# Volume and stiffness of zinc from an equation of state

Which calculation should one run to reproduce the volume and stiffness of zinc measured in a diamond-anvil cell? An experienced practitioner would go straight to PBEsol. Both quantities depend on where the functional places the minimum of energy against volume. LDA usually binds solids too tightly, and a cell that is too small is also too stiff. PBE tends to err the other way. PBEsol was designed for solids and usually falls between them, at the price of an ordinary gradient-corrected run. Hybrids or random-phase methods might treat the filled d shell and long-range correlation better, but are expected to cost far more on the dense meshes a metal needs. PBE serves as a check of how much the choice matters.

The measurements come from "High-pressure high-temperature phase diagram of zinc" (2018, arXiv:1806.09412).

| quantity, as the paper describes it | measured | unit | conditions | method | source |
| --- | --- | --- | --- | --- | --- |
| bulk modulus: B0 from third-order Birch-Murnaghan fit | 63 ± 2 | GPa | room temperature | synchrotron XRD in diamond-anvil cell | this paper |
| bulk modulus derivative: B0' from third-order Birch-Murnaghan fit | 5.6 ± 0.4 | – | room temperature | synchrotron XRD in diamond-anvil cell | this paper |
| cell volume: V0 of the hexagonal unit cell (2 atoms), from equation-of-state fit | 30.6 ± 0.1 | Å³ | room temperature | synchrotron XRD in diamond-anvil cell | this paper |

All three values belong to one fit of room-temperature diffraction data reaching 16 GPa, so they are correlated, and the volume is a fitted one. The fit runs through about 10 GPa, where c/a falls to √3 and the c axis abruptly becomes less compressible. The authors suggest a second-order transition between two hexagonal forms there, and saw no step in volume.

The paper also prints axial compressibilities. Taken literally they imply a bulk modulus of about 7 GPa. A slip of one power of ten is likely, and correcting it gives about 69 GPa, a second figure to keep beside 63.

## The run

The program is VASP. The cell was first relaxed freely, then seven volumes around the minimum were computed. The middle one is shown here, followed by the gathered points.

Input:

```
=== INCAR ===
SYSTEM = Zn
PREC = Accurate
ENCUT = 600
EDIFF = 1E-7
ISMEAR = 1
SIGMA = 0.1
LREAL = .False.
LASPH = .True.
NELM = 80
ALGO = Normal
ISIF = 4
LWAVE = .False.
LCHARG = .False.
GGA = PS
IBRION = 2
NSW = 40
EDIFFG = -0.01
=== KPOINTS ===
Automatic mesh
0
Gamma
  18 18 8
  0 0 0
=== POSCAR ===
Zn
1.0
    2.5999646907      0.0000000000      0.0000000000
   -1.2999823453      2.2516354711      0.0000000000
    0.0000000000      0.0000000000      4.8762965976
  Zn
     2
Direct
     0.3333333332999970    0.6666666667000030    0.2500000000000000
     0.6666666667000030    0.3333333332999970    0.7500000000000000
=== PAW datasets ===
Zn (PBE set)
[the cell comes from an earlier relaxation]
```

Run as:

```
mpirun -np 1 vasp_std > vasp.out
```

What it prints ([...] marks what is left out):

```
--- OSZICAR ---
N       E                     dE             d eps       ncg     rms          rms(c)
[...]
DAV:  12    -0.317051112648E+01    0.31040E-06   -0.17177E-08  3888   0.273E-03    0.613E-04
DAV:  13    -0.317051115380E+01   -0.27320E-07   -0.12726E-08  3576   0.207E-03
   1 F= -.31705112E+01 E0= -.31703842E+01  d E =-.317051E+01
--- OUTCAR ---
 The point group associated with its full space group is D_6h.
 Subroutine INISYM returns: Found 24 space group operations
 Found    185 irreducible k-points:
   k-points           NKPTS =    185   k-points in BZ     NKDIM =    185   number of bands    NBANDS=     16
[...]
  in kB        0.1645439      0.1645439      0.2025148      0.0000000      0.0000000      0.0000000
  external PRESSURE =       0.1772008 kB  Pullay stress =       0.0000000 kB
[...]
 VOLUME and BASIS-vectors are now :
  energy-cutoff  :      600.00
  volume of cell :       28.55
      direct lattice vectors                 reciprocal lattice vectors
     2.599964691  0.000000000  0.000000000     0.384620608  0.222060812  0.000000000
    -1.299982345  2.251635471  0.000000000     0.000000000  0.444121623  0.000000000
     0.000000000  0.000000000  4.876296598     0.000000000  0.000000000  0.205073662
[...]
 POSITION                                       TOTAL-FORCE (eV/Angst)
     -0.00000      1.50109      1.21907         0.000000     -0.000000      0.000000
      1.29998      0.75055      3.65722        -0.000000      0.000000      0.000000
[...]
  FREE ENERGIE OF THE ION-ELECTRON SYSTEM (eV)
  free  energy   TOTEN  =        -3.1705111538 eV
  energy  without entropy=       -3.1701303843  energy(sigma->0) =       -3.17038423
[...]
 reached required accuracy - stopping structural energy minimisation
[...]
[table of the fit, gathered from the runs at each volume]
  V (A^3/cell)   E(sigma->0) (eV)   P (GPa)
      26.8339        -3.141815      5.93
      27.4048        -3.158878      3.54
      27.9757        -3.167452      1.65
      28.5467        -3.170384      0.02
      29.1176        -3.169157     -1.15
      29.6885        -3.162982     -2.40
      30.2595        -3.152560     -3.57
```

It took 69 s of wall time (67 s of CPU time) on 1 MPI rank of AMD EPYC 9R45 96, shared host; peak memory 0.19 GiB.

`GGA = PS` selects PBEsol. `ISIF = 4` holds the volume while shape and atoms relax, which is essential because c is about four times softer than a. `ISMEAR = 1` and `SIGMA = 0.1` smear the occupations at the Fermi level. The line `external PRESSURE` shows 0.177 kbar left, so the cell is close to its minimum for these settings.

The bulk modulus is read from a third-order Birch–Murnaghan fit to the last table, and that table deserves a look. From the minimum, one step of expansion lowers the pressure by roughly 1.2 GPa, while one step of compression raises it by roughly 1.6 GPa, and the next two by roughly 1.9 and roughly 2.4 GPa. The expanded side is nearly linear and the compressed side stiffens fast, which a single pressure derivative describes poorly.

Energies and pressures also disagree somewhat. Over the three middle volumes, the curvature of the energy gives roughly 58 GPa and the slope of the pressure roughly 70 GPa. Mesh and smearing are the first suspects, though this is conjecture. These results include no test of either, and some tenths of a per cent in so soft a cell may come from them. Repeating the seven points with a denser mesh and smaller smearing would test it.

## What came out

PBEsol and its check stand beside experiment as follows.

| quantity | level | computed | measured | computed − measured | CPU time in min (processor) |
| --- | --- | --- | --- | --- | --- |
| Bulk modulus (GPa) | LDA (equation of state) | 80.2 | 63 ± 2 | +17.2 (+27.3 %) | 9 (Xeon 6975P) |
|  | PBE (equation of state) | 60.4 |  | −2.6 (−4.1 %) | 17 (Xeon 8488C) |
|  | PBE+D3(BJ) (equation of state) | 73.6 |  | +10.6 (+16.9 %) | 19 (Xeon 8488C) |
|  | PBEsol (equation of state) | 70.9 |  | +7.9 (+12.6 %) | 22 (EPYC 9R45) |
| Pressure derivative of bulk modulus | PBEsol | 7.18 | 5.6 ± 0.4 | +1.58 (+28.2 %) | 22 (EPYC 9R45) |
|  | PBE | 3.30 |  | −2.30 (−41.0 %) | 17 (Xeon 8488C) |
| Unit cell volume (Å³) | PBEsol | 28.55 | 30.6 ± 0.1 | −2.05 (−6.7 %) | – |
|  | PBE | 30.80 |  | +0.20 (+0.7 %) | – |

The nuclei in the runs are static, whereas the sample was at 300 K. The paper's volumetric expansion, $95\times10^{-6}$ K⁻¹, was measured near 6 GPa and is reported to be much the same at ambient pressure. Carried down to 0 K it would shrink the cell by almost 3 %. Expansion weakens on cooling, but zero-point motion adds a little, so 2 to 3 % is a fair allowance.

PBEsol then still lies some 4 to 5 % too low in volume, and PBE about 3 to 4 % too high. PBE's near-perfect volume is therefore partly luck, and its lead over PBEsol shrinks or vanishes. For PBEsol the miss is larger than usual in a metal. Its own curve needs about 2.4 GPa of tension or more to reach even the thermally corrected volume, far beyond the 0.1 GPa accuracy of the pressure measurement.

The bulk modulus tells a similar story. The paper finds a softening of $9.8\times10^{-3}$ GPa per kelvin, which extrapolates to at most about 3 GPa between 0 and 300 K. Against a static value near 66 GPa, PBE is about as far below as PBEsol is above. Against the 69 GPa from the compressibilities, PBEsol would be the nearer. With the numerical scatter seen above, this quantity does not separate the two.

The remaining levels widen the picture.

| quantity | level | computed | measured | computed − measured | CPU time in min (processor) |
| --- | --- | --- | --- | --- | --- |
| Pressure derivative of bulk modulus | LDA | 6.28 | 5.6 ± 0.4 | +0.68 (+12.2 %) | 9 (Xeon 6975P) |
|  | PBE+D3(BJ) | 10.16 |  | +4.56 (+81.5 %) | 19 (Xeon 8488C) |
| Unit cell volume (Å³) | LDA | 27.48 | 30.6 ± 0.1 | −3.12 (−10.2 %) | – |
|  | PBE+D3(BJ) | 28.58 |  | −2.02 (−6.6 %) | – |
|  | RPBE | 32.21 |  | +1.61 (+5.3 %) | – |
|  | AM05 | 28.33 |  | −2.27 (−7.4 %) | – |

LDA comes nearest in the pressure derivative, but with the smallest cell and the highest bulk modulus, so the hit earns it little credit. The derivatives run from 3.30 to 10.16. The extremes, PBE and PBE+D3(BJ), look more like a strained fit than a property of zinc. The PBEsol points, moreover, stop at 5.93 GPa, well short of the measured range and of the change near 10 GPa.

The axial ratio shows what the volume hides. It was measured as 1.856, and the anisotropic expansion suggests a static value up to 0.03 lower. Against the measured ratio, the relaxed cells are too high by roughly 1 % with PBEsol, roughly 2 % with LDA and roughly 5 % with PBE and RPBE, and too low by roughly 2 % with PBE+D3(BJ) and AM05. These last two fall close to the lowered static estimate. PBE thus reaches its volume with a long c axis and a short a axis (5.118 and 2.636 Å, against 4.97 and 2.67 Å in the deposited starting cell). The dispersion term shortens mainly c, and takes the volume from too large to too small.

One point stays open. The paper's own PBE calculation, with a 440 eV cutoff, gives an axial ratio of 1.860, well below the one found here with the same functional at 600 eV. The paper assigns that value to 0 GPa and optimised the two axes at fixed volume. If the volume was near the measured one, it can hardly be the cause: the PBE cell here lies within 0.7 % of it, and even the PBE point compressed to 30.18 Å³ keeps a ratio of about 1.92. Repeating the PBE relaxation on several meshes and with different smearing would test the numerical settings.

The preference for PBEsol is not shown to have paid. PBE came nearer in volume and bulk modulus as tabled, and thermal corrections bring the two roughly level. PBEsol came nearer in the pressure derivative and the axial ratio, but the derivative depends strongly on the fit, and PBEsol would lead in bulk modulus only if the corrected compressibilities are trusted over the fitted value. The equations of state took 9 to 22 CPU minutes on different processors, which settles nothing about cost.

The one setting varied here, the functional, matters a great deal: going from PBEsol to PBE moves the cell from 28.55 to 30.80 Å³, more than the whole thermal allowance.

Results with r2SCAN are not shown here.
